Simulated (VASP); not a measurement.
# BeNi3 (Pm-3m) in VASP: a series of runs

Runs on BeNi3. Level: PBEsol. Tasks: single point.

All numbers are computed with VASP 6.6.1; they aren't measurements. Logs are shortened: lines on timing, memory, paths and dates and some standing lists are left out, and cuts for length are marked.

**1. The cell of the first run**

Symmetry: Pm-3m, No. 221, cubic system. Conventional cell: a = 3.419 Å, b = 3.419 Å, c = 3.419 Å, α = 90.00°, β = 90.00°, γ = 90.00°. Within 3.2 Å of Be (site symmetry m-3m) lie 12 Ni at 2.42 Å. Ni (site symmetry 4/mmm) has 4 Be at 2.42 Å and 8 Ni at 2.42 Å within 3.2 Å.

**2. Single point, PBEsol, collinear spin, zero start**

INCAR reads:

```
SYSTEM = BeNi3
PREC = Accurate
ENCUT = 520
EDIFF = 1E-7
ISMEAR = -1
SIGMA = 0.1
LREAL = .False.
LASPH = .True.
NELM = 150
ALGO = Normal
ISIF = 2
LWAVE = .False.
LCHARG = .False.
ISPIN = 2
MAGMOM = 0 0 0 0
LORBIT = 11
NUPDOWN = 0.0
LMAXMIX = 4
GGA = PS
NBANDS = 28
```

KPOINTS reads:

```
Automatic mesh
0
Gamma
  7 7 7
  0 0 0
```

POSCAR reads:

```
BeNi3
1.0
    3.4189360000      0.0000000000      0.0000000000
    0.0000000000      3.4189360000      0.0000000000
    0.0000000000      0.0000000000      3.4189360000
Be Ni
1 3
Direct
    0.0000000000      0.0000000000      0.0000000000
    0.0000000000      0.5000000000      0.5000000000
    0.5000000000      0.0000000000      0.5000000000
    0.5000000000      0.5000000000      0.0000000000
```

Potentials or basis: VASP PAW PBE potentials, release 64 (Be, Ni).

Run with:

```bash
cat potpaw_PBE.64/Be/POTCAR potpaw_PBE.64/Ni/POTCAR > POTCAR
mpirun -np 1 vasp_std > vasp.out
```

OUTCAR:

```text
SYSTEM = BeNi3
   PREC = Accurate
   ENCUT = 520
   EDIFF = 1E-7
   ISMEAR = -1
   LREAL = .False.
   LASPH = .True.
   NELM = 150
   ISIF = 2
   ISPIN = 2
   LORBIT = 11
   NUPDOWN = 0.0
   GGA = PS

 ion  position               nearest neighbor table
   1  0.000  0.000  0.000-   2 2.42   3 2.42   4 2.42   2 2.42   3 2.42   2 2.42   4 2.42   2 2.42
                             3 2.42   4 2.42   3 2.42   4 2.42
   2  0.000  0.500  0.500-   1 2.42   3 2.42   4 2.42   1 2.42   4 2.42   1 2.42   3 2.42   1 2.42
                             3 2.42   4 2.42   4 2.42   3 2.42
   3  0.500  0.000  0.500-   1 2.42   2 2.42   4 2.42   1 2.42   4 2.42   2 2.42   4 2.42   4 2.42
                             1 2.42   2 2.42   1 2.42   2 2.42
   4  0.500  0.500  0.000-   1 2.42   2 2.42   3 2.42   2 2.42   3 2.42   1 2.42   3 2.42   3 2.42
                             1 2.42   2 2.42   2 2.42   1 2.42

  LATTYP: Found a simple cubic cell.
 ALAT       =     3.4189360000

  Lattice vectors:

 A1 = (   3.4189360000,   0.0000000000,   0.0000000000)
 A2 = (   0.0000000000,   3.4189360000,   0.0000000000)
 A3 = (   0.0000000000,   0.0000000000,   3.4189360000)

Analysis of symmetry for initial positions (statically):
=====================================================================
 Subroutine PRICEL returns:
 Original cell was already a primitive cell.

 Routine SETGRP: Setting up the symmetry group for a
 simple cubic supercell.

 Subroutine GETGRP returns: Found 48 space group operations
 (whereof 48 operations were pure point group operations)
 out of a pool of 48 trial point group operations.

The static configuration has the point symmetry O_h .

Analysis of symmetry for dynamics (positions and initial velocities):
=====================================================================
 Subroutine PRICEL returns:
 Original cell was already a primitive cell.

 Routine SETGRP: Setting up the symmetry group for a
 simple cubic supercell.

 Subroutine GETGRP returns: Found 48 space group operations
 (whereof 48 operations were pure point group operations)
 out of a pool of 48 trial point group operations.

The dynamic configuration has the point symmetry O_h .

Analysis of structural, dynamic, and magnetic symmetry:
=====================================================================
 Subroutine PRICEL returns:
 Original cell was already a primitive cell.

 Routine SETGRP: Setting up the symmetry group for a
 simple cubic supercell.

 Subroutine GETGRP returns: Found 48 space group operations
 (whereof 48 operations were pure point group operations)
 out of a pool of 48 trial point group operations.

The overall configuration has the point symmetry O_h .

 Subroutine INISYM returns: Found 48 space group operations
 (whereof 48 operations are pure point group operations),
 and found     1 'primitive' translations

----------------------------------------------------------------------------------------

                                     Primitive cell

  volume of cell :      39.9644

  direct lattice vectors                    reciprocal lattice vectors
     3.418936000  0.000000000  0.000000000     0.292488657  0.000000000  0.000000000
     0.000000000  3.418936000  0.000000000     0.000000000  0.292488657  0.000000000
     0.000000000  0.000000000  3.418936000     0.000000000  0.000000000  0.292488657

  length of vectors
     3.418936000  3.418936000  3.418936000     0.292488657  0.292488657  0.292488657

  position of ions in fractional coordinates (direct lattice)
     0.000000000  0.000000000  0.000000000
     0.000000000  0.500000000  0.500000000
     0.500000000  0.000000000  0.500000000
     0.500000000  0.500000000  0.000000000

  ion indices of the primitive-cell ions
   primitive index   ion index
                 1           1
                 2           2
                 3           3
                 4           4

----------------------------------------------------------------------------------------

 KPOINTS: Automatic mesh

Automatic generation of k-mesh.
 Grid dimensions read from file:
 generate k-points for:    7    7    7

 Generating k-lattice:

  Cartesian coordinates                     Fractional coordinates (reciprocal lattice)
     0.041784094  0.000000000  0.000000000     0.142857143  0.000000000  0.000000000
     0.000000000  0.041784094  0.000000000     0.000000000  0.142857143  0.000000000
     0.000000000  0.000000000  0.041784094     0.000000000  0.000000000  0.142857143

  Length of vectors
     0.041784094  0.041784094  0.041784094

  Shift w.r.t. Gamma in fractional coordinates (k-lattice)
     0.000000000  0.000000000  0.000000000

 Subroutine IBZKPT returns following result:
 ===========================================

 Found     20 irreducible k-points:

 Following reciprocal coordinates:
            Coordinates               Weight
  0.000000  0.000000  0.000000      1.000000
  0.142857  0.000000  0.000000      6.000000
  0.285714  0.000000  0.000000      6.000000
  0.428571  0.000000  0.000000      6.000000
  0.142857  0.142857  0.000000     12.000000
  0.285714  0.142857  0.000000     24.000000
[... 12 lines left out ...]
  0.428571  0.428571  0.285714     24.000000
  0.428571  0.428571  0.428571      8.000000
   k-points           NKPTS =     20   k-points in BZ     NKDIM =     20   number of bands    NBANDS=     28
   number of dos      NEDOS =    301   number of ions     NIONS =      4
   total plane-waves  NPLWV =  21952
   dimension x,y,z NGX =    28 NGY =   28 NGZ =   28
   dimension x,y,z NGXF=    56 NGYF=   56 NGZF=   56
   ions per type =               1   3
   NGX,Y,Z   is equivalent  to a cutoff of  13.62, 13.62, 13.62 a.u.
   NGXF,Y,Z  is equivalent  to a cutoff of  27.23, 27.23, 27.23 a.u.
 SYSTEM =  BeNi3
   PREC   = accura    normal or accurate (medium, high low for compatibility)
   ISTART =      0    job   : 0-new  1-cont  2-samecut
   ICHARG =      2    charge: 1-file 2-atom 10-const
   ISPIN  =      2    spin polarized calculation?
   LNONCOLLINEAR =      F non collinear calculations
   LSORBIT =      F    spin-orbit coupling
   LASPH  =      T    aspherical Exc in radial PAW
   ENCUT  =  520.0 eV  38.22 Ry    6.18 a.u.   6.36  6.36  6.36*2*pi/ulx,y,z
   NELM   =    150;   NELMIN=  2; NELMDL= -5     # of ELM steps
   EDIFF  = 0.1E-06   stopping-criterion for ELM
   LREAL  =      F    real-space projection
   EDIFFG = 0.1E-05   stopping-criterion for IOM
   NSW    =      0    number of steps for IOM
   IBRION =     -1    ionic relax: 0-MD 1-quasi-New 2-CG
   NFREE  =      0    steps in history (QN), initial steepest desc. (CG)
   ISIF   =      2    stress and relaxation
   ISYM   =      2    0-nonsym 1-usesym 2-fastsym
   POTIM  = 0.5000    time-step for ionic-motion
   TEBEG  =    0.0;   TEEND  =   0.0 temperature during run
   PSTRESS=    0.0 pullay stress
   NELECT =      32.0000    total number of electrons
   NUPDOWN=       0.0000    fix difference up-down
   EMIN   =  10.00;   EMAX   =-10.00  energy-range for DOS
   EFERMI =   0.00;   METHOD = LEGACY
   ISMEAR =    -1;   SIGMA  =   0.10  broadening in eV -4-tet -1-fermi 0-gaus
   EFERMI_NEDOS =   21; number of points for ismear=-14 and -15
   IALGO  =     38    algorithm
   IMIX   =      4    mixing-type and parameters
     AMIX     =   0.40;   BMIX     =  1.00
     AMIX_MAG =   1.60;   BMIX_MAG =  1.00
  volume/ion in A,a.u.               =       9.99        67.42
  Fermi-wavevector in a.u.,A,eV,Ry     =   1.520199  2.872760 31.443143  2.311006
  Thomas-Fermi vector in A             =   2.629082
   LORBIT       =     11    0 simple, 1 ext, 2 COOP (PROOUT), +10 PAW based schemes
   GGA     = PS    functional components
   LHFCALC =     F    Hartree Fock is set to
   AEXX    =    0.0000 exact exchange contribution
   IVDW    =     0    specifies the selected vdW correction
   LEPSILON=     F    determine dielectric tensor
   LRPA    =     F    only Hartree local field effects (RPA)
 spin polarized calculation
  energy-cutoff  :      520.00
  volume of cell :       39.96
 maximum number of plane-waves:      1092
 NGX is ok and might be reduce to    28
   NGX = 13   NGY = 13   NGZ = 13

 number of electron      31.9999996 magnetization       0.0000000

 number of electron      31.9999996 magnetization      -0.0000000

 Free energy of the ion-electron system (eV)
  ---------------------------------------------------
  ext. energy  EPLUGINS =         0.00000000
  ---------------------------------------------------
  free energy    TOTEN  =       -23.14680952 eV

  energy without entropy =      -22.96067072  energy(sigma->0) =      -23.05374012

 E-fermi :   8.7661     XC(G=0): -12.9439

 val. band max:        8.7654672933   @ k =   0.4286   0.2857   0.2857
 cond. band min:       8.7965663155   @ k =   0.4286   0.2857   0.2857
 fundamental gap:      0.0310990222
 Fermi energy:         8.7660812270

 spin component 1

 k-point     1 :       0.0000    0.0000    0.0000
  band No.  band energies     occupation
      1      -0.6571      1.00000
      2       3.9716      1.00000
      3       5.2449      1.00000
      4       5.2449      1.00000
      5       5.3212      1.00000
      6       5.3212      1.00000
[... 20 lines left out ...]
     27      25.1004      0.00000
     28      25.1004      0.00000

 k-point     2 :       0.1429    0.0000    0.0000
  band No.  band energies     occupation
      1      -0.3965      1.00000
      2       4.0737      1.00000
      3       5.0985      1.00000
      4       5.3752      1.00000
      5       5.3760      1.00000
      6       5.3760      1.00000
[... 20 lines left out ...]
     27      24.2452      0.00000
     28      24.2452      0.00000

 k-point     3 :       0.2857    0.0000    0.0000
  band No.  band energies     occupation
      1       0.3634      1.00000
      2       4.0903      1.00000
      3       4.7316      1.00000
      4       5.5096      1.00000
      5       5.5195      1.00000
      6       5.5195      1.00000
[... 491 lines left out ...]
      2       4.2622      1.00000
      3       4.5938      1.00000
      4       5.1010      1.00000
      5       6.1740      1.00000
      6       6.2756      1.00000
[... 20 lines left out ...]
     27      28.8266      0.00000
     28      29.1608      0.00000

 k-point    20 :       0.4286    0.4286    0.4286
  band No.  band energies     occupation
      1       3.7570      1.00000
      2       4.4849      1.00000
      3       4.8054      1.00000
      4       4.8054      1.00000
      5       6.5962      1.00000
      6       6.5962      1.00000
[... 20 lines left out ...]
     27      31.2424      0.00000
     28      31.2460      0.00000
 Fermi energy:         8.7660814217

 spin component 2

 k-point     1 :       0.0000    0.0000    0.0000
  band No.  band energies     occupation
      1      -0.6571      1.00000
      2       3.9716      1.00000
      3       5.2449      1.00000
      4       5.2449      1.00000
      5       5.3212      1.00000
      6       5.3212      1.00000
[... 20 lines left out ...]
     27      25.1004      0.00000
     28      25.1004      0.00000

 k-point     2 :       0.1429    0.0000    0.0000
  band No.  band energies     occupation
      1      -0.3965      1.00000
      2       4.0737      1.00000
      3       5.0985      1.00000
      4       5.3752      1.00000
      5       5.3760      1.00000
      6       5.3760      1.00000
[... 20 lines left out ...]
     27      24.2452      0.00000
     28      24.2452      0.00000

 k-point     3 :       0.2857    0.0000    0.0000
  band No.  band energies     occupation
      1       0.3634      1.00000
      2       4.0903      1.00000
      3       4.7316      1.00000
      4       5.5096      1.00000
      5       5.5195      1.00000
      6       5.5195      1.00000
[... 492 lines left out ...]
      3       4.5938      1.00000
      4       5.1010      1.00000
      5       6.1740      1.00000
      6       6.2756      1.00000
[... 20 lines left out ...]
     27      28.8266      0.00000
     28      29.1608      0.00000

 k-point    20 :       0.4286    0.4286    0.4286
  band No.  band energies     occupation
      1       3.7570      1.00000
      2       4.4849      1.00000
      3       4.8054      1.00000
      4       4.8054      1.00000
      5       6.5962      1.00000
      6       6.5962      1.00000
[... 20 lines left out ...]
     27      31.2424      0.00000
     28      31.2442      0.00000

------------------------ aborting loop because EDIFF is reached ----------------------------------------

  FORCE on cell =-STRESS in cart. coord.  units (eV):
  Direction    XX          YY          ZZ          XY          YZ          ZX
  --------------------------------------------------------------------------------------
  -------------------------------------------------------------------------------------
  Total       -1.3541521     -1.3541521     -1.3541521      0.0000000      0.0000000     -0.0000000
  in kB      -54.2881612    -54.2881612    -54.2881612      0.0000000      0.0000000     -0.0000000
  external PRESSURE =     -54.2881612 kB  Pullay stress =       0.0000000 kB

 VOLUME and BASIS-vectors are now :
 -----------------------------------------------------------------------------
  energy-cutoff  :      520.00
  volume of cell :       39.96
      direct lattice vectors                 reciprocal lattice vectors
     3.418936000  0.000000000  0.000000000     0.292488657  0.000000000  0.000000000
     0.000000000  3.418936000  0.000000000     0.000000000  0.292488657  0.000000000
     0.000000000  0.000000000  3.418936000     0.000000000  0.000000000  0.292488657

 POSITION                                       TOTAL-FORCE (eV/Angst)
 -----------------------------------------------------------------------------------
      0.00000      0.00000      0.00000         0.000000      0.000000      0.000000
      0.00000      1.70947      1.70947         0.000000      0.000000      0.000000
      1.70947      0.00000      1.70947         0.000000      0.000000      0.000000
      1.70947      1.70947      0.00000         0.000000      0.000000      0.000000
 -----------------------------------------------------------------------------------
    total drift:                                0.000000      0.000000      0.000000

  FREE ENERGIE OF THE ION-ELECTRON SYSTEM (eV)
  ---------------------------------------------------
  free  energy   TOTEN  =       -23.1468095192 eV

  energy  without entropy=      -22.9606707192  energy(sigma->0) =      -23.05374012

 total charge

# of ion       s       p       d       tot
------------------------------------------
    1        0.402   0.580   0.000   0.983
    2        0.524   0.545   8.366   9.434
    3        0.524   0.545   8.366   9.434
    4        0.524   0.545   8.366   9.434
--------------------------------------------------
tot          1.973   2.215  25.097  29.286

 magnetization (x)

# of ion       s       p       d       tot
------------------------------------------
    1        0.000   0.000   0.000   0.000
    2        0.000  -0.000   0.000   0.000
    3        0.000  -0.000   0.000   0.000
    4        0.000  -0.000   0.000   0.000
--------------------------------------------------
tot          0.000  -0.000   0.000   0.000
```

It took 1.7 min on 1 thread of Intel Xeon 8259CL, shared host; peak memory 0.19 GiB.

Results:

| Property | Result |
| --- | --- |
| Free energy | -23.1468 eV |
| Pressure | -5.4 GPa |
| Net moment | 0.00 μB per cell |
| Valence electrons inside the program's atomic spheres | Be 0.98; Ni 9.43 |

Caveat: the cell stands under tension; the PAW data sets were made with another functional, which shifts forces and pressure a little; the total moment is fixed, so each spin has its own Fermi level.

**3. Single point, PBEsol, collinear spin, ferromagnetic start**

INCAR reads:

```
PREC = Accurate
ENCUT = 520
EDIFF = 1E-6
ISMEAR = -1
SIGMA = 0.1
LREAL = False
LASPH = True
NELM = 150
ALGO = Normal
ISIF = 2
LWAVE = False
LCHARG = False
ISPIN = 2
MAGMOM = -0.02 0.49 0.49 0.49
LORBIT = 11
NUPDOWN = 1.3
LMAXMIX = 4
GGA = PS
NBANDS = 28
```

KPOINTS reads:

```
regular mesh
0
Gamma
  7 7 7
```

POSCAR is that of step 2.

Potentials or basis: VASP PAW PBE potentials, release 64 (Be, Ni).

Run with:

```bash
cat potpaw_PBE.64/Be/POTCAR potpaw_PBE.64/Ni/POTCAR > POTCAR
mpirun -np 1 vasp_std > vasp.out
```

Run time: 86 s. Hardware: 1 thread of Intel Xeon 8259CL, shared host; peak memory 0.19 GiB.

The run converged. Its results:

| Property | Result |
| --- | --- |
| Free energy | -23.1436 eV |
| Pressure | -4.9 GPa |
| Net moment | 1.30 μB per cell |
| Site moments | Be -0.01; Ni +0.43 μB |
| Valence electrons inside the program's atomic spheres | Be 0.98; Ni 9.43 |

Caveat: the cell stands under tension; the PAW data sets were made with another functional, which shifts forces and pressure a little; the total moment is fixed, so each spin has its own Fermi level and the state may be an excited one.

**4. Single point, PBEsol, collinear spin, ferromagnetic start**

INCAR reads:

```
PREC = Accurate
ENCUT = 520
EDIFF = 1E-6
ISMEAR = -1
SIGMA = 0.1
LREAL = False
LASPH = True
NELM = 150
ALGO = Normal
ISIF = 2
LWAVE = False
LCHARG = True
ISPIN = 2
MAGMOM = 0.05 0.94 0.94 0.94
LORBIT = 11
NUPDOWN = 2.7
LMAXMIX = 4
GGA = PS
LELF = True
LVHAR = True
NBANDS = 28
```

KPOINTS reads:

```
Automatic mesh
0
Gamma
  7 7 7
```

POSCAR is that of step 3.

Run with:

```bash
cat potpaw_PBE.64/Be/POTCAR potpaw_PBE.64/Ni/POTCAR > POTCAR
mpirun -np 1 vasp_std > vasp.out
```

Wall time 64 s (1 thread of Intel Xeon 8259CL, shared host); peak memory 0.19 GiB.

Results (log left out):

| Property | Result |
| --- | --- |
| Free energy | -22.6448 eV |
| Pressure | -1.4 GPa |
| Net moment | 2.70 μB per cell |
| Site moments | Be +0.04; Ni +0.85 μB |
| Valence electrons inside the program's atomic spheres | Be 1.00; Ni 9.42 |

Caveat: the PAW data sets were made with another functional, which shifts forces and pressure a little; the total moment is fixed, so each spin has its own Fermi level and the state may be an excited one.

(Part 1 of 2 ends here.)
